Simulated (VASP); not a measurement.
# Sn7MoO16 (a cell with a defect) in VASP: notebook

Runs on Sn7MoO16 (a cell with a defect). Level: PBEsol+U. Tasks: relaxation of the atoms, single point.

All numbers are computed with VASP 6.6.1; they aren't measurements. Logs are shortened: lines on timing, memory, paths and dates and some standing lists are left out, and cuts for length are marked.

## 1. The crystal as given

The cell holds a defect, 24 atoms: a = 9.475 Å, b = 6.700 Å, c = 7.941 Å, α = 65.05°, β = 53.37°, γ = 45.00°.

## 2. Relaxation of the atoms, PBEsol+U, collinear spin, ferromagnetic start (atoms moved at random, drawn with an rms of 0.05 Å)

Contents of INCAR:

```
SYSTEM = Sn7MoO16
ALGO = Normal ; EDIFF = 1E-5
EDIFFG = -0.03 ; ENCUT = 450
GGA = PS ; IBRION = 2
ISIF = 2 ; ISMEAR = 0
ISPIN = 2 ; ISYM = 0
LASPH = .True. ; LCHARG = .False.
LDAU = .True. ; LDAUJ = 0 0 0
LDAUL = 2 -1 -1 ; LDAUPRINT = 1
LDAUTYPE = 2 ; LDAUU = 2 0 0
LMAXMIX = 4 ; LORBIT = 11
LREAL = Auto ; LWAVE = .False.
MAGMOM = 2 0 0 0 0 0 0 0 0 0 0 0 0 0 0 0 0 0 0 0 0 0 0 0 ; NELM = 120
NSW = 60 ; NUPDOWN = 2
PREC = Accurate ; SIGMA = 0.03
```

Contents of KPOINTS:

```
k-points
0
Gamma
  3 3 2
  0 0 0
```

Contents of POSCAR:

```
Sn7MoO16
1.0
    9.4747000000      0.0000000000      0.0000000000
    4.7373500000      4.7373500000      0.0000000000
    4.7373500000      0.0000000000      6.3728000000
Mo Sn O
1 7 16
Direct
   -0.0043990000      0.0052660000      0.0019270000
    0.2391110000      0.0146610000      0.5004100000
    0.5023610000      0.0025140000     -0.0007790000
    0.7525680000     -0.0088830000      0.5010890000
    0.8698840000      0.4967920000      0.2533310000
    0.1235630000      0.4922780000      0.7519330000
    0.3723750000      0.5073490000      0.2493540000
    0.6207010000      0.5025880000      0.7592110000
    0.0001940000      0.3124150000     -0.0037290000
    0.2524620000      0.2970880000      0.5042710000
    0.4962370000      0.3056800000     -0.0016520000
    0.7499580000      0.3037140000      0.5002040000
    0.5629000000      0.8104070000      0.2482010000
    0.8174180000      0.8114060000      0.7450900000
    0.0731980000      0.8049650000      0.2432750000
    0.3258720000      0.8052490000      0.7512290000
   -0.0044280000      0.6954780000      0.0003390000
    0.2449940000      0.6978260000      0.4993630000
    0.4973230000      0.6914420000      0.0025860000
    0.7500340000      0.6973950000      0.4976110000
    0.1787810000      0.2027580000      0.2503430000
    0.4231170000      0.1972040000      0.7503990000
    0.6821660000      0.1951770000      0.2530680000
    0.9240930000      0.2014030000      0.7460650000
```

Potentials or basis: VASP PAW PBE potentials, release 64 (Mo_sv, Sn_d, O).

The run is started by

```
$ cat potpaw_PBE.64/Mo_sv/POTCAR potpaw_PBE.64/Sn_d/POTCAR potpaw_PBE.64/O/POTCAR > POTCAR
$ mpirun -np 1 vasp_std > vasp.out
```

OUTCAR:

```text
SYSTEM = Sn7MoO16
   EDIFF = 1E-5
   EDIFFG = -0.03
   ENCUT = 450
   GGA = PS
   IBRION = 2
   ISIF = 2
   ISMEAR = 0
   ISPIN = 2
   ISYM = 0
   LASPH = .True.
   LORBIT = 11
   LREAL = Auto
   NELM = 120
   NSW = 60
   NUPDOWN = 2
   PREC = Accurate

 ion  position               nearest neighbor table
   1  0.996  0.005  0.002-  15 2.03  23 2.04   9 2.07  17 2.08  16 2.11  24 2.11   4 3.18   2 3.20

   2  0.239  0.015  0.500-  10 2.00  21 2.02  24 2.03  13 2.08  18 2.09  16 2.14   3 3.20   1 3.20
                             6 3.64   5 3.66   8 3.67   7 3.71   7 3.72   5 3.75
   3  0.502  0.003  0.999-  11 1.99  13 2.01  14 2.05  21 2.08  22 2.09  19 2.11   4 3.18   2 3.20
                             8 3.67   6 3.69   5 3.69   8 3.69   7 3.71   7 3.71   6 3.72   5 3.75
   4  0.753  0.991  0.501-  20 2.00  14 2.00  23 2.05  12 2.07  15 2.09  22 2.10   3 3.18   1 3.18
                             7 3.68   8 3.68   6 3.69   5 3.70   5 3.71   6 3.73   7 3.75
   5  0.870  0.497  0.253-  12 2.02   9 2.04  21 2.06  20 2.07  13 2.07  17 2.09   6 3.20   8 3.22
                             2 3.66   3 3.69   4 3.70   4 3.71   2 3.75   3 3.75
   6  0.124  0.492  0.752-   9 1.97  22 2.00  10 2.03  17 2.07  14 2.08  18 2.10   5 3.20   7 3.20
                             2 3.64   3 3.69   4 3.69   3 3.72   4 3.73
   7  0.372  0.507  0.249-  19 2.01  15 2.03  18 2.03  23 2.09  11 2.10  10 2.12   8 3.12   6 3.20
                             4 3.68   3 3.71   2 3.71   3 3.71   2 3.72   4 3.75
   8  0.621  0.503  0.759-  24 1.99  19 1.99  16 2.00  11 2.04  20 2.11  12 2.12   7 3.12   5 3.22
                             2 3.67   3 3.67   4 3.68   3 3.69
   9  0.000  0.312  0.996-   6 1.97   5 2.04   1 2.07
  10  0.252  0.297  0.504-   2 2.00   6 2.03   7 2.12
  11  0.496  0.306  0.998-   3 1.99   8 2.04   7 2.10
  12  0.750  0.304  0.500-   5 2.02   4 2.07   8 2.12
  13  0.563  0.810  0.248-   3 2.01   5 2.07   2 2.08
  14  0.817  0.811  0.745-   4 2.00   3 2.05   6 2.08
[... 8 lines left out ...]
  23  0.682  0.195  0.253-   1 2.04   4 2.05   7 2.09
  24  0.924  0.201  0.746-   8 1.99   2 2.03   1 2.11

IMPORTANT INFORMATION: All symmetrisations will be switched off!
NOSYMM: (Re-)initialisation of all symmetry stuff for point group C_1.

----------------------------------------------------------------------------------------

                                     Primitive cell

  volume of cell :     286.0429

  direct lattice vectors                    reciprocal lattice vectors
     9.474700000  0.000000000  0.000000000     0.105544239 -0.105544239 -0.078458448
     4.737350000  4.737350000  0.000000000     0.000000000  0.211088478  0.000000000
     4.737350000  0.000000000  6.372800000     0.000000000  0.000000000  0.156916897

  length of vectors
     9.474700000  6.699624620  7.940721936     0.168626513  0.211088478  0.156916897

  position of ions in fractional coordinates (direct lattice)
     0.995601000  0.005266000  0.001927000
     0.239111000  0.014661000  0.500410000
     0.502361000  0.002514000  0.999221000
     0.752568000  0.991117000  0.501089000
     0.869884000  0.496792000  0.253331000
     0.123563000  0.492278000  0.751933000
[... 16 lines left out ...]
     0.682166000  0.195177000  0.253068000
     0.924093000  0.201403000  0.746065000

  ion indices of the primitive-cell ions
   primitive index   ion index
                 1           1
                 2           2
                 3           3
                 4           4
                 5           5
                 6           6
[... 16 lines left out ...]
                23          23
                24          24

----------------------------------------------------------------------------------------

 KPOINTS: k-points

Automatic generation of k-mesh.
 Grid dimensions read from file:
 generate k-points for:    3    3    2

 Generating k-lattice:

  Cartesian coordinates                     Fractional coordinates (reciprocal lattice)
[... 35 lines left out ...]
  o =  0.3239  v =  0.0000  0.0000  0.0000  0.0000  0.0000  0.8173  0.0403 -0.5735 -0.0399  0.0021      0.0000  0.0000  0.0000  0.0000  0.0000  0.0000  0.0000  0.0000  0.0000  0.0000
  o =  0.3487  v =  0.0580 -0.7066 -0.0469  0.7037 -0.0002  0.0000  0.0000  0.0000  0.0000  0.0000      0.0000  0.0000  0.0000  0.0000  0.0000  0.0000  0.0000  0.0000  0.0000  0.0000
  o =  0.3546  v =  0.7882  0.0527 -0.6109 -0.0528  0.0021  0.0000  0.0000  0.0000  0.0000  0.0000      0.0000  0.0000  0.0000  0.0000  0.0000  0.0000  0.0000  0.0000  0.0000  0.0000
  o =  0.8501  v = -0.0008 -0.7056 -0.0006 -0.7085  0.0145  0.0000  0.0000  0.0000  0.0000  0.0000      0.0000  0.0000  0.0000  0.0000  0.0000  0.0000  0.0000  0.0000  0.0000  0.0000
  o =  0.8592  v = -0.6127  0.0017 -0.7903 -0.0004 -0.0014  0.0000  0.0000  0.0000  0.0000  0.0000      0.0000  0.0000  0.0000  0.0000  0.0000  0.0000  0.0000  0.0000  0.0000  0.0000

--------------------------------------- Ionic step       14  -------------------------------------------

 number of electron     208.0000016 magnetization       2.0000000

 Free energy of the ion-electron system (eV)
  ---------------------------------------------------
  ext. energy  EPLUGINS =         0.00000000
  ---------------------------------------------------
  free energy    TOTEN  =      -164.38160291 eV

  energy without entropy =     -164.38013611  energy(sigma->0) =     -164.38086951

 E-fermi :   6.0440     XC(G=0): -11.5480

 val. band max:        7.7789667945   @ k =   0.0000   0.0000   0.5000
 cond. band min:       7.4930525423   @ k =   0.0000   0.0000   0.0000
 fundamental gap:     -0.2859142522
 Fermi energy:         7.7867666866

 spin component 1

 k-point     1 :       0.0000    0.0000    0.0000
  band No.  band energies     occupation
      1     -54.9523      1.00000
      2     -29.2083      1.00000
      3     -29.2058      1.00000
      4     -29.0380      1.00000
      5     -15.0844      1.00000
      6     -14.8698      1.00000
[... 1179 lines left out ...]
    115      12.5918      0.00000
    116      12.9024      0.00000
 Fermi energy:         6.0439728627

 spin component 2

 k-point     1 :       0.0000    0.0000    0.0000
  band No.  band energies     occupation
      1     -53.8543      1.00000
      2     -28.1984      1.00000
      3     -28.0890      1.00000
      4     -27.6043      1.00000
      5     -15.0765      1.00000
      6     -14.8626      1.00000
[... 1179 lines left out ...]
    115      12.8641      0.00000
    116      13.1884      0.00000
 [bands above 116 left out]

------------------------ aborting loop because EDIFF is reached ----------------------------------------

  FORCE on cell =-STRESS in cart. coord.  units (eV):
  Direction    XX          YY          ZZ          XY          YZ          ZX
  --------------------------------------------------------------------------------------
  -------------------------------------------------------------------------------------
  Total        3.6835516      3.5937067      7.7711698     -0.6257025      0.0309146     -0.0151204
  in kB       20.6322274     20.1289900     43.5277032     -3.5046710      0.1731581     -0.0846919
  external PRESSURE =      28.0963069 kB  Pullay stress =       0.0000000 kB
[... 39 lines left out ...]
  FREE ENERGIE OF THE ION-ELECTRON SYSTEM (eV)
  ---------------------------------------------------
  free  energy   TOTEN  =      -164.3816029112 eV

  energy  without entropy=     -164.3801361115  energy(sigma->0) =     -164.38086951

 reached required accuracy - stopping structural energy minimisation

 total charge

# of ion       s       p       d       tot
------------------------------------------
    1        2.310   6.262   3.584  12.156
    2        0.896   1.096  10.383  12.375
    3        0.888   1.118  10.396  12.402
    4        0.896   1.096  10.383  12.375
    5        0.895   1.101  10.380  12.376
    6        0.895   1.101  10.380  12.375
[... 16 lines left out ...]
   23        1.566   3.493   0.000   5.059
   24        1.566   3.493   0.000   5.059
--------------------------------------------------
tot         33.635  69.897  76.276 179.809

 magnetization (x)

# of ion       s       p       d       tot
------------------------------------------
    1        0.019   0.015   1.604   1.637
    2        0.020   0.006   0.001   0.027
    3        0.005   0.001   0.000   0.006
    4        0.020   0.006   0.001   0.027
    5        0.013   0.006   0.002   0.021
    6        0.013   0.006   0.002   0.021
[... 16 lines left out ...]
   23        0.000   0.010   0.000   0.010
   24        0.000   0.009   0.000   0.009
--------------------------------------------------
tot          0.129   0.105   1.615   1.849
```

It took 3.1 h on 1 thread of Intel Xeon Platinum 8488C (Sapphire Rapids), shared host; peak memory 0.82 GiB.

What came out:

| Property | Result |
| --- | --- |
| Free energy | -164.3816 eV |
| Energy gained by relaxing | 28.4 meV/atom |
| Ionic steps | 14 |
| Largest force after relaxing | 0.016 eV/Å |
| Net moment | 2.00 μB per cell |
| Site moments | Mo +1.64; Sn +0.03, +0.01, +0.02; O -0.01, +0.01, +0.00 μB |
| Valence electrons inside the program's atomic spheres | Mo 12.16; Sn 12.38, 12.40; O 5.05, 5.06, 5.07 |

Forces in eV/Å, atoms in the order of the input:
```
Mo  -0.004  0.001  0.009
Sn   0.000 -0.003 -0.015
Sn  -0.007  0.002 -0.002
Sn  -0.001  0.006 -0.010
Sn   0.003 -0.003 -0.009
Sn   0.001 -0.004  0.008
Sn  -0.010 -0.007 -0.001
Sn  -0.004 -0.014  0.005
O    0.003  0.006 -0.003
O   -0.008 -0.002  0.009
O    0.005  0.000  0.004
O   -0.002 -0.005  0.007
O    0.009  0.000 -0.007
O    0.011  0.009  0.008
O   -0.009  0.007  0.000
O    0.014  0.001 -0.006
O    0.001  0.006  0.003
O    0.003 -0.001  0.004
O   -0.002  0.002  0.002
O   -0.005  0.007  0.007
O    0.006 -0.014  0.001
O    0.000  0.007 -0.005
O    0.006 -0.002 -0.010
O   -0.011  0.001  0.001
```

Step by step:
| step | energy change (eV) | largest force (eV/Å) | pressure (GPa) |
| --- | --- | --- | --- |
| 1 | 0.0000 | 2.5030 | 3.17 |
| 2 | -0.4459 | 1.7726 | 3.36 |
| 3 | -0.6110 | 0.8797 | 2.83 |
| 4 | -0.6453 | 0.5779 | 2.85 |
| 5 | -0.6604 | 0.2155 | 2.80 |
| 6 | -0.6705 | 0.1298 | 2.80 |
| 7 | -0.6712 | 0.1460 | 2.81 |
| 8 | -0.6761 | 0.0931 | 2.82 |
| 9 | -0.6777 | 0.1176 | 2.82 |
| 10 | -0.6804 | 0.0623 | 2.81 |
| 11 | -0.6805 | 0.0630 | 2.80 |
| 12 | -0.6813 | 0.0396 | 2.79 |
| 13 | -0.6813 | 0.0308 | 2.81 |
| 14 | -0.6816 | 0.0164 | 2.81 |

Final structure:
```
CELL_PARAMETERS angstrom
9.47470 0.00000 0.00000
4.73735 4.73735 0.00000
4.73735 0.00000 6.37280
ATOMIC_POSITIONS crystal
Mo 0.99793 0.00166 0.00021
Sn 0.24674 0.00247 0.50146
Sn 0.49795 0.00193 0.00021
Sn 0.74889 0.00130 0.49906
Sn 0.87253 0.50184 0.25031
Sn 0.12332 0.50157 0.74979
Sn 0.37369 0.50174 0.24917
Sn 0.62233 0.50241 0.75085
O 0.99827 0.30059 0.00010
O 0.24878 0.30699 0.49969
O 0.49844 0.30656 0.99993
O 0.74831 0.30694 0.50041
O 0.56759 0.80641 0.24995
O 0.81768 0.80563 0.75072
O 0.06810 0.80856 0.24558
O 0.31337 0.80859 0.75430
O 0.99748 0.70277 0.00010
O 0.24707 0.69714 0.49995
O 0.49768 0.69715 0.00009
O 0.74811 0.69591 0.50004
O 0.17808 0.19766 0.24950
O 0.42803 0.19641 0.75063
O 0.68230 0.19464 0.24626
O 0.92782 0.19531 0.75481
```

Eigenvalues of the final occupation matrices:
| site | spin | trace | eigenvalues |
| --- | --- | --- | --- |
| site 1 d | 1 | 2.62 | 0.21 0.35 0.35 0.85 0.86 |
| site 1 d | 2 | 1.01 | 0.08 0.13 0.16 0.32 0.32 |

Caveat: the k mesh is coarse (spacing up to 0.49 Å⁻¹), so the values aren't converged; the cutoff is under 1.25 times the usual one of these potentials, so pressure, stress and relaxed cells hold a basis-set (Pulay) error; the PAW data sets were made with another functional, which shifts forces and pressure a little; the total moment is fixed, so each spin has its own Fermi level. The state reached can hang on the start; a lower one may exist.

## 3. Single point, PBEsol+U, collinear spin, ferromagnetic start

Contents of INCAR:

```
PREC     = Accurate       # precision mode
ENCUT    = 450            # plane-wave cutoff, eV
EDIFF    = 1E-5           # SCF threshold, eV
ISMEAR   = 0              # smearing method
SIGMA    = 0.03           # smearing width, eV
LREAL    = Auto         
LASPH    = T              # aspherical terms in the spheres
NELM     = 120            # most SCF steps
ALGO     = Normal         # electronic algorithm
ISIF     = 2              # what is computed and relaxed
LWAVE    = F              # write WAVECAR
LCHARG   = F              # write CHGCAR
ISPIN    = 2              # spin polarisation
MAGMOM   = 2 0 0 0 0 0 0 0 0 0 0 0 0 0 0 0 0 0 0 0 0 0 0 0 # initial moments
LORBIT   = 11             # projections on sites
LMAXMIX  = 4              # l up to which the mixer works
LDAU     = T              # DFT+U
LDAUTYPE = 2            
LDAUL    = 2 -1 -1        # shell
LDAUU    = 2 0 0          # U, eV
LDAUJ    = 0 0 0        
LDAUPRINT= 1            
GGA      = PS             # functional
ISYM     = 0
```

Contents of KPOINTS:

```
Automatic mesh
0
Gamma
  3 3 2
```

Contents of POSCAR:

```
Sn7MoO16                                
1.0
    9.4747000000      0.0000000000      0.0000000000
    4.7373500000      4.7373500000      0.0000000000
    4.7373500000      0.0000000000      6.3728000000
  Mo              Sn              O             
     1     7    16
Direct
     0.9979259055023969    0.0016605093627264    0.0002051026352050
     0.2467399933660438    0.0024702825600186    0.5014623381863150
     0.4979458258825663    0.0019342832601621    0.0002129180446996
     0.7488850432538859    0.0013040638707161    0.4990639988381569
     0.8725296090967104    0.5018360282427389    0.2503132734401857
     0.1233205199057400    0.5015673485549892    0.7497895791105381
     0.3736922689508976    0.5017425350109803    0.2491674517522591
     0.6223269784201018    0.5024059017977858    0.7508523208883849
     0.9982729527306247    0.3005915387483593    0.0001019629236289
     0.2487791602784226    0.3069900738194369    0.4996870663190968
     0.4984414750385383    0.3065584079076564    0.9999288770172722
     0.7483115839181921    0.3069362216899487    0.5004147781013989
     0.5675908248995195    0.8064134103154921    0.2499522470330664
     0.8176776644656009    0.8056314632280017    0.7507156150501882
     0.0680975049070434    0.8085592469471379    0.2455769880016375
     0.3133729901584818    0.8085895675965631    0.7543010380974062
     0.9974808739897759    0.7027675675691680    0.0000958677008965
     0.2470733169128099    0.6971387349684024    0.4999543489729567
     0.4976775869657368    0.6971545962669818    0.0000948527066220
     0.7481147750914316    0.6959063753477847    0.5000451105408578
     0.1780801157276670    0.1976552755997837    0.2495030317732854
     0.4280289085335995    0.1964101613098626    0.7506293064150753
     0.6822981818983564    0.1946363059729080    0.2462602514461722
     0.9278189401058480    0.1953121000524026    0.7548106750046996
```

Potentials or basis: VASP PAW PBE potentials, release 64 (Mo_sv, Sn_d, O).

The run is started by

```
$ cat potpaw_PBE.64/Mo_sv/POTCAR potpaw_PBE.64/Sn_d/POTCAR potpaw_PBE.64/O/POTCAR > POTCAR
$ mpirun -np 1 vasp_std > vasp.out
```

Run time: 34 min. Hardware: 1 thread of Intel Xeon Platinum 8488C (Sapphire Rapids), shared host; peak memory 0.79 GiB.

The run converged. Its results:

```
Free energy                                           : -163.9864 eV
Largest force                                         : 0.607 eV/Å
Band gap on the k mesh                                : none (metal or under the smearing width)
Net moment                                            : 0.11 μB per cell
Site moments                                          : Mo +0.10; Sn +0.00, -0.00; O -0.00, +0.00 μB
Valence electrons inside the program's atomic spheres : Mo 12.15; Sn 12.39, 12.41, 12.37; O 5.06, 5.07, 5.04, 5.05
```

Forces in eV/Å, atoms in the order of the input:
```
Mo  -0.004  0.000  0.010
Sn  -0.005 -0.001 -0.077
Sn  -0.007  0.001 -0.001
Sn   0.004  0.000  0.053
Sn   0.008 -0.006  0.428
Sn  -0.002  0.001 -0.430
Sn  -0.017  0.000 -0.127
Sn   0.002 -0.022  0.133
O   -0.394 -0.392 -0.003
O    0.033  0.036  0.108
O   -0.050 -0.055  0.004
O    0.035  0.036 -0.095
O    0.139 -0.128 -0.124
O    0.138 -0.117  0.126
O   -0.360  0.361 -0.285
O   -0.348  0.367  0.301
O    0.400  0.403  0.002
O   -0.033 -0.042  0.106
O    0.051  0.058  0.002
O   -0.047 -0.028 -0.092
O   -0.121  0.111 -0.118
O   -0.127  0.137  0.112
O    0.366 -0.366 -0.318
O    0.339 -0.354  0.285
```

Levels at points of the mesh, in eV from the Fermi level:
Spin up:
```
           k point  band 102  band 103  band 104  band 105  band 106  band 107
(0.00, 0.00, 0.00)     -2.84     -2.15     -0.52     -0.22      0.78      1.10
(0.00, 0.00, 0.50)     -2.65     -2.63     -0.61      0.86      1.07      1.48
```
Spin down:
| k point | band 100 | band 101 | band 102 | band 103 | band 104 | band 105 | band 106 | band 107 | band 108 | band 109 |
| --- | --- | --- | --- | --- | --- | --- | --- | --- | --- | --- |
| (0.00, 0.00, 0.00) | -2.96 | -2.93 | -2.84 | -2.15 | -0.51 | 0.00 | 0.85 | 1.15 | 2.00 | 2.87 |
| (0.00, 0.00, 0.50) | -2.96 | -2.85 | -2.65 | -2.63 | -0.38 | 0.93 | 1.12 | 1.49 | 1.55 | 2.14 |

Eigenvalues of the final occupation matrices:
```csv
site,spin,trace,eigenvalues
site 1 d,1,1.87,0.17 0.18 0.32 0.35 0.84
site 1 d,2,1.77,0.16 0.18 0.32 0.35 0.76
```

Caveat: the k mesh is coarse (spacing up to 0.49 Å⁻¹), so the values aren't converged; the cutoff is under 1.25 times the usual one of these potentials, so pressure, stress and relaxed cells hold a basis-set (Pulay) error; the PAW data sets were made with another functional, which shifts forces and pressure a little. The state reached can hang on the start; a lower one may exist.
